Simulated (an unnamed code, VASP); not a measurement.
# ZnSe (Stilleite): VASP beside the unnamed code

One calculation is typed for both programs; each brings its own data sets. How far apart do they land? The cell is taken from a series of runs on this material, whose earlier steps may have relaxed, scaled, displaced or heated it; both programs get it as it stands.

Main program and level: unnamed code; plane waves, with VASP 6.6.1 beside it; PBE.

### Step 1. The starting structure

The structure is tetragonal, space group I-4m2 (No. 119). Conventional cell: a = 4.099 Å, b = 4.099 Å, c = 5.561 Å, α = 90.00°, β = 90.00°, γ = 90.00°. Nearest to Zn lie 4 Se at 2.48 Å. Nearest to Se lie 4 Zn at 2.48 Å. Farther neighbours and most contacts between anions are not listed.

Structure file:

```xyz
2
Lattice="0.0000 2.8985 2.7803 2.8985 0.0000 2.7803 2.8985 2.8985 0.0000" Properties=species:S:1:pos:R:3 pbc="T T T"
Zn    0.0000    0.0000    0.0000
Se    4.3478    4.3478    4.1705
```

### Step 2. VASP: zone-centre phonons, PBE

Second derivatives magnify differences that forces hide, and they need a tight electronic threshold.

Lines of VASP's logs that name or quote its potential files are left out.

Input file INCAR:

```
SYSTEM = ZnSe
PREC = Accurate
ENCUT = 500
EDIFF = 1E-08
NELM = 120
ISMEAR = 0
SIGMA = 0.01
LREAL = .FALSE.
ALGO = Normal
GGA = PE
NBANDS = 15
LORBIT = 11
LWAVE = .FALSE.
LCHARG = .FALSE.
ISIF = 2
IBRION = 8
LEPSILON = .TRUE.
LASPH = .TRUE.
GGA_COMPAT = .FALSE.
EFERMI = MIDGAP
KPAR = 2
```

Input file POSCAR:

```
ZnSe
1.0
    0.0000000000      2.8985355851      2.7803250589
    2.8985355851      0.0000000000      2.7803250589
    2.8985355851      2.8985355851      0.0000000000
Zn Se
1 1
Direct
    0.0000000000      0.0000000000      0.0000000000
    0.7500000000      0.7500000000      0.7500000000
```

Input file KPOINTS:

```
Automatic mesh
0
Gamma
12 12 12
0 0 0
```

PAW data sets: Zn and Se (PBE family, release 64).

Launch:

```
mpirun -np 2 vasp_std
```

Numbers of over 12 decimals in the logs are rounded to 6 here.

The program printed:

```text
[banner, memory and clock lines left out]
running    2 mpi-ranks, on    1 nodes
 distrk:  each k-point on    1 cores,    2 groups
 distr:  one band on    1 cores,    1 groups

 POSCAR found type information on POSCAR ZnSe
 POSCAR found :  2 types and       2 ions
 LDA part: xc-table for (Slater+PW92), standard interpolation
 POSCAR, INCAR and KPOINTS ok, starting setup
 FFT: planning ... GRIDC
 FFT: planning ... GRID_SOFT
 FFT: planning ... GRID
 WAVECAR not read
 entering main loop
       N       E                     dE             d eps       ncg     rms          rms(c)
DAV:   1     0.857532253884E+02    0.85753E+02   -0.86757E+03  4890   0.133E+03
DAV:   2    -0.892800585503E+00   -0.86646E+02   -0.82097E+02  5485   0.254E+02
DAV:   3    -0.627063440236E+01   -0.53778E+01   -0.53549E+01  5961   0.625E+01
DAV:   4    -0.631632569243E+01   -0.45691E-01   -0.45685E-01  5814   0.623E+00
DAV:   5    -0.631655063975E+01   -0.22495E-03   -0.22495E-03  6248   0.397E-01    0.453E+00
DAV:   6    -0.604441530463E+01    0.27214E+00   -0.57129E-01  7261   0.249E+01    0.348E+00
DAV:   7    -0.602629630809E+01    0.18119E-01   -0.15927E-01  5485   0.369E+00    0.148E+00
DAV:   8    -0.602618166216E+01    0.11465E-03   -0.44380E-03  6142   0.643E-01    0.442E-01
DAV:   9    -0.602644385125E+01   -0.26219E-03   -0.10940E-03  5807   0.258E-01    0.688E-02
DAV:  10    -0.602654120990E+01   -0.97359E-04   -0.15035E-04  6081   0.978E-02    0.183E-02
DAV:  11    -0.602654627387E+01   -0.50640E-05   -0.29096E-05  5639   0.393E-02    0.530E-03
DAV:  12    -0.602654741390E+01   -0.11400E-05   -0.28558E-06  6206   0.999E-03    0.325E-03
DAV:  13    -0.602654748594E+01   -0.72036E-07   -0.57436E-07  5639   0.618E-03    0.697E-04
DAV:  14    -0.602654752802E+01   -0.42088E-07   -0.48606E-08  6108   0.217E-03    0.493E-04
DAV:  15    -0.602654752862E+01   -0.59686E-09   -0.41117E-09  4265   0.972E-04
   1 F= -.60265475E+01 E0= -.60265475E+01  d E =0.000000E+00
 Linear response reoptimize wavefunctions to high precision
DAV:   1    -0.602654754053E+01   -0.11912E-07   -0.78468E-10  4538   0.459E-04
DAV:   2    -0.602654754054E+01   -0.70486E-11   -0.17531E-10  2907   0.109E-04
 Linear response G [H, r] |phi>, progress :
  Direction:   1
       N       E                     dE             d eps       ncg     rms
RMM:   1    -0.502848671789E+02   -0.50285E+02    0.18348E+02  8075   0.678E+01
RMM:   2    -0.530422915265E+02   -0.27574E+01   -0.91983E+00  8350   0.219E+01
RMM:   3    -0.531661392852E+02   -0.12385E+00   -0.25622E-01  8736   0.435E+00
RMM:   4    -0.531791432971E+02   -0.13004E-01   -0.89271E-03  9241   0.842E-01
RMM:   5    -0.531801860925E+02   -0.10428E-02    0.52370E-04  9320   0.210E-01
RMM:   6    -0.531803850992E+02   -0.19901E-03    0.25473E-04  9485   0.555E-02
RMM:   7    -0.531804307190E+02   -0.45620E-04   -0.53080E-05  9417   0.168E-02
RMM:   8    -0.531804295535E+02    0.11655E-05   -0.20559E-05  8002   0.542E-03
RMM:   9    -0.531804289716E+02    0.58189E-06   -0.25353E-05  7151   0.188E-03
RMM:  10    -0.531804280501E+02    0.92151E-06   -0.54352E-06  6495   0.750E-04
RMM:  11    -0.531804279012E+02    0.14888E-06   -0.65673E-06  5740   0.354E-04
RMM:  12    -0.531804278315E+02    0.69687E-07    0.10964E-05  5171   0.230E-04
RMM:  13    -0.531804278261E+02    0.54753E-08    0.41047E-07  4623   0.179E-04
RMM:  14    -0.531804278623E+02   -0.36252E-07    0.13074E-05  4135   0.170E-04
RMM:  15    -0.531804278336E+02    0.28737E-07    0.34898E-06  3756   0.161E-04
RMM:  16    -0.531804278494E+02   -0.15793E-07    0.14939E-05  3422   0.166E-04
 Linear response G [H, r] |phi>, progress :
  Direction:   2
       N       E                     dE             d eps       ncg     rms
RMM:   1    -0.474556746814E+02   -0.47456E+02    0.19892E+02  8047   0.682E+01
RMM:   2    -0.506979292499E+02   -0.32423E+01   -0.79358E+00  8307   0.208E+01
RMM:   3    -0.508211576559E+02   -0.12323E+00   -0.17660E-01  8689   0.390E+00
RMM:   4    -0.508337142187E+02   -0.12557E-01   -0.53854E-03  9310   0.763E-01
RMM:   5    -0.508348033016E+02   -0.10891E-02    0.10860E-03  9292   0.186E-01
RMM:   6    -0.508350093555E+02   -0.20605E-03    0.27256E-04  9491   0.485E-02
RMM:   7    -0.508350540011E+02   -0.44646E-04   -0.48423E-05  9331   0.147E-02
RMM:   8    -0.508350527343E+02    0.12668E-05   -0.21006E-05  7955   0.466E-03
RMM:   9    -0.508350521122E+02    0.62214E-06   -0.12488E-05  7055   0.163E-03
RMM:  10    -0.508350510935E+02    0.10187E-05    0.50089E-06  6483   0.640E-04
RMM:  11    -0.508350509915E+02    0.10202E-06   -0.44324E-06  5724   0.311E-04
RMM:  12    -0.508350508689E+02    0.12262E-06    0.38664E-06  5214   0.202E-04
RMM:  13    -0.508350508828E+02   -0.13870E-07   -0.43693E-06  4653   0.161E-04
RMM:  14    -0.508350509386E+02   -0.55824E-07    0.44679E-06  4182   0.153E-04
RMM:  15    -0.508350509090E+02    0.29595E-07   -0.60505E-06  3776   0.147E-04
[...]
RMM:  10    -0.869193137895E+00   -0.90729E-09   -0.55141E-08  4067   0.652E-05
 change of polarisation eV/A/(eV/A) component  3 :     0.630    -0.428     1.738
 dielectric tensor                  component  3 :     2.442    -1.658     7.733
 Linear response to external field, progress :
  Direction:   1
       N       E                     dE             d eps       ncg     rms          rms(c)
[...]
RMM:   3    -0.842025517119E+00    0.26705E-01   -0.23542E-02 14162   0.822E-01    0.784E-01
RMM:   4    -0.876215023917E+00   -0.34190E-01   -0.29951E-02 14673   0.925E-01    0.164E-01
RMM:   5    -0.894321595399E+00   -0.18107E-01   -0.13499E-03 14274   0.225E-01    0.336E-02
RMM:   6    -0.895428972797E+00   -0.11074E-02   -0.62183E-05 14109   0.451E-02    0.191E-02
RMM:   7    -0.896576072070E+00   -0.11471E-02   -0.17806E-05 14282   0.248E-02    0.160E-03
RMM:   8    -0.896651197886E+00   -0.75126E-04   -0.95763E-07 15069   0.351E-03    0.977E-04
RMM:   9    -0.896644347337E+00    0.68505E-05   -0.31638E-07 15052   0.153E-03    0.194E-04
RMM:  10    -0.896652051611E+00   -0.77043E-05   -0.10716E-07 14173   0.373E-04    0.651E-05
RMM:  11    -0.896646848126E+00    0.52035E-05    0.28778E-08 12211   0.135E-04    0.148E-05
RMM:  12    -0.896646288764E+00    0.55936E-06   -0.59779E-08  8745   0.525E-05    0.255E-06
 change of polarisation eV/A/(eV/A) component  3 :     0.546     0.051     1.646
 dielectric tensor                  component  3 :     2.114     0.198     7.377
 Linear response DOF=           4
 Linear response progress:
  Degree of freedom:   1/  4
       N       E                     dE             d eps       ncg     rms          rms(c)
RMM:   1    -0.211775023910E+00   -0.21178E+00   -0.16833E-02 20031   0.195E+00
RMM:   2    -0.210253079952E+00    0.15219E-02   -0.22474E-03 22766   0.342E-01    0.809E-02
RMM:   3    -0.209945855089E+00    0.30722E-03   -0.29791E-05 25797   0.433E-02    0.491E-02
RMM:   4    -0.209523264492E+00    0.42259E-03   -0.18989E-05 26376   0.306E-02    0.255E-03
RMM:   5    -0.209532525713E+00   -0.92612E-05   -0.47738E-07 27598   0.440E-03    0.773E-04
RMM:   6    -0.209528602146E+00    0.39236E-05   -0.78491E-08 27810   0.143E-03    0.405E-04
RMM:   7    -0.209527643807E+00    0.95834E-06   -0.16360E-08 26586   0.628E-04    0.430E-05
RMM:   8    -0.209527636659E+00    0.71483E-08   -0.74089E-10 28596   0.108E-04    0.236E-05
 first order change of Fermi-energy  -0.13416E-04
 force on displaced ion       1 direction 1 :  -5.244   0.000   0.000
 Born effective charge ion    1 direction 1 :   2.144   0.000   0.000
 Linear response progress:
  Degree of freedom:   2/  4
       N       E                     dE             d eps       ncg     rms          rms(c)
RMM:   1    -0.211482858907E+00   -0.21148E+00   -0.15285E-02 11799   0.195E+00
RMM:   2    -0.210081015091E+00    0.14018E-02   -0.20693E-03 13309   0.328E-01    0.784E-02
RMM:   3    -0.209767187350E+00    0.31383E-03   -0.28443E-05 15001   0.418E-02    0.478E-02
RMM:   4    -0.209335385792E+00    0.43180E-03   -0.20499E-05 15168   0.315E-02    0.267E-03
RMM:   5    -0.209344142382E+00   -0.87566E-05   -0.56873E-07 16095   0.479E-03    0.764E-04
RMM:   6    -0.209338540069E+00    0.56023E-05   -0.61037E-08 16230   0.142E-03    0.454E-04
RMM:   7    -0.209338129333E+00    0.41074E-06   -0.16618E-08 15520   0.689E-04    0.421E-05
RMM:   8    -0.209338154913E+00   -0.25580E-07   -0.22204E-10 16709   0.107E-04    0.257E-05
RMM:   9    -0.209338245566E+00   -0.90653E-07    0.29518E-10 15932   0.636E-05    0.530E-06
RMM:  10    -0.209338256985E+00   -0.11419E-07    0.95998E-11 15780   0.115E-05    0.304E-06
RMM:  11    -0.209338293733E+00   -0.36748E-07    0.86241E-11 15302   0.885E-06    0.541E-07
RMM:  12    -0.209338289953E+00    0.37802E-08    0.12842E-11 11142   0.172E-06    0.227E-07
 first order change of Fermi-energy  -0.73637E-04
 force on displaced ion       1 direction 3 :   0.000   0.000  -5.147
 Born effective charge ion    1 direction 3 :   0.000   0.000   2.009
 Linear response progress:
  Degree of freedom:   3/  4
       N       E                     dE             d eps       ncg     rms          rms(c)
RMM:   1    -0.825549797482E-01   -0.82555E-01    0.10755E-01 34747   0.167E+00
RMM:   2    -0.820673478147E-01    0.48763E-03   -0.29479E-03 22291   0.457E-01    0.111E-01
RMM:   3    -0.823137678845E-01   -0.24642E-03   -0.13723E-04 25120   0.918E-02    0.621E-02
RMM:   4    -0.827448795201E-01   -0.43111E-03   -0.42893E-05 25318   0.461E-02    0.775E-03
RMM:   5    -0.827640767363E-01   -0.19197E-04   -0.14579E-06 25361   0.892E-03    0.424E-03
RMM:   6    -0.827551137029E-01    0.89630E-05   -0.12223E-07 25260   0.249E-03    0.162E-03
RMM:   7    -0.827533283032E-01    0.17854E-05   -0.61264E-08 24735   0.107E-03    0.238E-04
RMM:   8    -0.827556751992E-01   -0.23469E-05   -0.34015E-09 25973   0.257E-04    0.552E-05
RMM:   9    -0.827555827757E-01    0.92423E-07   -0.19062E-10 24477   0.132E-04    0.954E-06
RMM:  10    -0.827555250327E-01    0.57743E-07    0.33259E-10 26179   0.218E-05    0.657E-06
RMM:  11    -0.827555512637E-01   -0.26231E-07   -0.16869E-10 24382   0.107E-05    0.225E-06
RMM:  12    -0.827555575173E-01   -0.62536E-08    0.23976E-11 18335   0.269E-06    0.225E-07
 first order change of Fermi-energy   0.11786E-03
 force on displaced ion       2 direction 1 :  -5.225  -0.000  -0.000
 Born effective charge ion    2 direction 1 :  -2.149   0.000   0.000
 Linear response progress:
  Degree of freedom:   4/  4
       N       E                     dE             d eps       ncg     rms          rms(c)
RMM:   1    -0.824503559889E-01   -0.82450E-01    0.10323E-01 20018   0.165E+00
RMM:   2    -0.819086770714E-01    0.54168E-03   -0.29947E-03 13277   0.451E-01    0.108E-01
RMM:   3    -0.821327105555E-01   -0.22403E-03   -0.13161E-04 14598   0.890E-02    0.603E-02
RMM:   4    -0.825423435524E-01   -0.40963E-03   -0.36588E-05 14657   0.432E-02    0.742E-03
RMM:   5    -0.825653704882E-01   -0.23027E-04   -0.11378E-06 14839   0.770E-03    0.413E-03
RMM:   6    -0.825563185040E-01    0.90520E-05   -0.12835E-07 14623   0.230E-03    0.117E-03
RMM:   7    -0.825551967148E-01    0.11218E-05   -0.35204E-08 14545   0.842E-04    0.184E-04
RMM:   8    -0.825572020489E-01   -0.20053E-05   -0.44104E-09 14718   0.208E-04    0.524E-05
RMM:   9    -0.825570723717E-01    0.12968E-06   -0.37025E-10 14454   0.118E-04    0.775E-06
RMM:  10    -0.825570320080E-01    0.40364E-07   -0.23826E-11 14825   0.160E-05    0.614E-06
RMM:  11    -0.825570556574E-01   -0.23649E-07   -0.17182E-10 13770   0.900E-06    0.187E-06
RMM:  12    -0.825570617242E-01   -0.60667E-08   -0.10171E-10 10243   0.201E-06    0.221E-07
 first order change of Fermi-energy   0.77336E-03
 force on displaced ion       2 direction 3 :  -0.000  -0.000  -5.112
 Born effective charge ion    2 direction 3 :   0.000   0.000  -2.014
 Born effective charges drift removed
 Linear response finished
```

Hardware: 2 MPI ranks of Intel Xeon 6975P-C (Granite Rapids), shared host.

Parts of OUTCAR (step 2):

```text
ion  position               nearest neighbor table
   1  0.000  0.000  0.000-   2 2.48   2 2.48   2 2.48   2 2.48
   2  0.750  0.750  0.750-   1 2.48   1 2.48   1 2.48   1 2.48

  LATTYP: Found a body centered tetragonal cell.
 ALAT       =     4.0991483355
 C/A-ratio  =     1.3565379105

 Subroutine GETGRP returns: Found  8 space group operations
 (whereof  8 operations were pure point group operations)

The static configuration has the point symmetry D_2d.

 Found    163 irreducible k-points:

   k-points           NKPTS =    163   k-points in BZ     NKDIM =    163   number of bands    NBANDS=     15

   dimension x,y,z NGX =    30 NGY =   30 NGZ =   30
   dimension x,y,z NGXF=    60 NGYF=   60 NGZF=   60

   ENCUT  =  500.0 eV  36.75 Ry    6.06 a.u.   7.32  7.32  7.47*2*pi/ulx,y,z

   NELECT =      18.0000    total number of electrons

 k-points in reciprocal lattice and weights: Automatic mesh
   0.00000000  0.00000000  0.00000000       0.001
   0.08333333 -0.00000000  0.00000000       0.005
   0.16666667 -0.00000000  0.00000000       0.005
   0.25000000 -0.00000000  0.00000000       0.005
   0.33333333 -0.00000000  0.00000000       0.005
   0.41666667 -0.00000000  0.00000000       0.005
   0.50000000 -0.00000000  0.00000000       0.002
   0.08333333  0.08333333  0.00000000       0.001
   0.16666667  0.08333333  0.00000000       0.005
[...]
-0.33333333  0.16666667  0.50000000       0.002
  -0.25000000  0.25000000  0.50000000       0.001

 average (electrostatic) potential at core
       1 -37.2556       2 -56.1377

  Total        0.0626666      0.0626666      0.4462899      0.0000000     -0.0000000     -0.0000000
  in kB        2.1491355      2.1491355     15.3054036      0.0000000     -0.0000000     -0.0000000
  external PRESSURE =       6.5345582 kB  Pullay stress =       0.0000000 kB

  energy-cutoff  :      500.00
  volume of cell :       46.72
      direct lattice vectors                 reciprocal lattice vectors
     0.000000000  2.898535585  2.780325059    -0.172500901  0.172500901  0.179835087
     2.898535585  0.000000000  2.780325059     0.172500901 -0.172500901  0.179835087
     2.898535585  2.898535585  0.000000000     0.172500901  0.172500901 -0.179835087

 POSITION                                       TOTAL-FORCE (eV/Angst)
 -----------------------------------------------------------------------------------
      0.00000      0.00000      0.00000        -0.000000     -0.000000     -0.000000
      4.34780      4.34780      4.17049         0.000000      0.000000      0.000000
 -----------------------------------------------------------------------------------
    total drift:                                0.000001      0.000001     -0.000001

 MACROSCOPIC STATIC DIELECTRIC TENSOR (including local field effects in DFT)
 ------------------------------------------------------
           7.475742     0.000000     0.000000
          -0.000000     7.475742     0.000000
           0.000000    -0.000000     7.376550
 ------------------------------------------------------

 PIEZOELECTRIC TENSOR (including local field effects)  for field in x, y, z        (C/m^2)
          XX          YY          ZZ          XY          YZ          ZX
  --------------------------------------------------------------------------------
  x     0.00000     0.00000    -0.00000     0.00000     0.69415     0.00000
  y     0.00000     0.00000    -0.00000     0.00000     0.00000     0.69415
  z     0.00000     0.00000     0.00000     0.74755     0.00000     0.00000

 BORN EFFECTIVE CHARGES (including local field effects) (in |e|, cummulative output)
 ---------------------------------------------------------------------------------
 ion    1
    1     2.14693     0.00000     0.00000
    2     0.00000     2.14693    -0.00000
    3     0.00000     0.00000     2.01113
 ion    2
    1    -2.14693     0.00000    -0.00000
    2     0.00000    -2.14693     0.00000
    3     0.00000     0.00000    -2.01113

 Eigenvectors and eigenvalues of the dynamical matrix
 ----------------------------------------------------

   1 f  =    5.981005 THz    37.579762 2PiTHz  199.504848 cm-1    24.735437 meV
             X         Y         Z           dx          dy          dz
      0.000000  0.000000  0.000000    -0.740191    0.000000   -0.000000
      4.347803  4.347803  4.170488     0.672397   -0.000000   -0.000000

   2 f  =    5.981005 THz    37.579762 2PiTHz  199.504848 cm-1    24.735437 meV
             X         Y         Z           dx          dy          dz
      0.000000  0.000000  0.000000     0.000000    0.740191    0.000000
      4.347803  4.347803  4.170488    -0.000000   -0.672397   -0.000000

   3 f  =    5.921257 THz    37.204356 2PiTHz  197.511877 cm-1    24.488341 meV
             X         Y         Z           dx          dy          dz
      0.000000  0.000000  0.000000    -0.000000   -0.000000    0.740750
      4.347803  4.347803  4.170488     0.000000    0.000000   -0.671781

   4 f/i=    0.005279 THz     0.033172 2PiTHz    0.176104 cm-1     0.021834 meV
             X         Y         Z           dx          dy          dz
      0.000000  0.000000  0.000000    -0.670581   -0.049386    0.000000
      4.347803  4.347803  4.170488    -0.738192   -0.054365    0.000000

   5 f/i=    0.005279 THz     0.033172 2PiTHz    0.176104 cm-1     0.021834 meV
             X         Y         Z           dx          dy          dz
      0.000000  0.000000  0.000000    -0.049386    0.670581   -0.000000
      4.347803  4.347803  4.170488    -0.054365    0.738192   -0.000000

   6 f/i=    0.010150 THz     0.063777 2PiTHz    0.338583 cm-1     0.041979 meV
             X         Y         Z           dx          dy          dz
      0.000000  0.000000  0.000000     0.000000   -0.000000   -0.671781
      4.347803  4.347803  4.170488    -0.000000   -0.000000   -0.740750

 MACROSCOPIC STATIC DIELECTRIC TENSOR IONIC CONTRIBUTION
 ------------------------------------------------------
           3.410684    -0.000000     0.000000
          -0.000000     3.410684     0.000000
           0.000000     0.000000     3.054038
 ------------------------------------------------------

 ELASTIC MODULI CONTR FROM IONIC RELAXATION (kBar)
 Direction    XX          YY          ZZ          XY          YZ          ZX
 --------------------------------------------------------------------------------
 XX           0.0000      0.0000      0.0000      0.0000      0.0000      0.0000
 YY           0.0000      0.0000      0.0000      0.0000      0.0000      0.0000
 ZZ           0.0000      0.0000      0.0000      0.0000      0.0000      0.0000
 XY           0.0000      0.0000      0.0000   -145.7578     -0.0000     -0.0000
 YZ           0.0000      0.0000      0.0000     -0.0000   -155.4875      0.0000
 ZX           0.0000      0.0000      0.0000     -0.0000      0.0000   -142.5852
 --------------------------------------------------------------------------------

 PIEZOELECTRIC TENSOR IONIC CONTR  for field in x, y, z        (C/m^2)
          XX          YY          ZZ          XY          YZ          ZX
  --------------------------------------------------------------------------------
  x     0.00000     0.00000     0.00000    -0.00000    -0.68524     0.00000
  y     0.00000     0.00000     0.00000    -0.00000     0.00000    -0.65619
  z     0.00000     0.00000     0.00000    -0.62781    -0.00000    -0.00000
```

The dielectric response converges more slowly with the mesh than energies do, so tensor and charges may still move on a finer one.

(Part 1 of 2 ends here.)

[Lines on the potential files, build, host, timing and source positions are cut from VASP's logs without a mark.]

[Logs are printed without paths, hosts, clocks, repeated set-up lines and the standing remarks that a program may print on its own settings, such as how far it seeks lower states.]

[Hosts, paths, dates, database ids (printed as entryN), source tags and the programs' standing remarks are cut or masked in the printed files.]

[VASP runs that did not converge can be left out without a line of their own.]
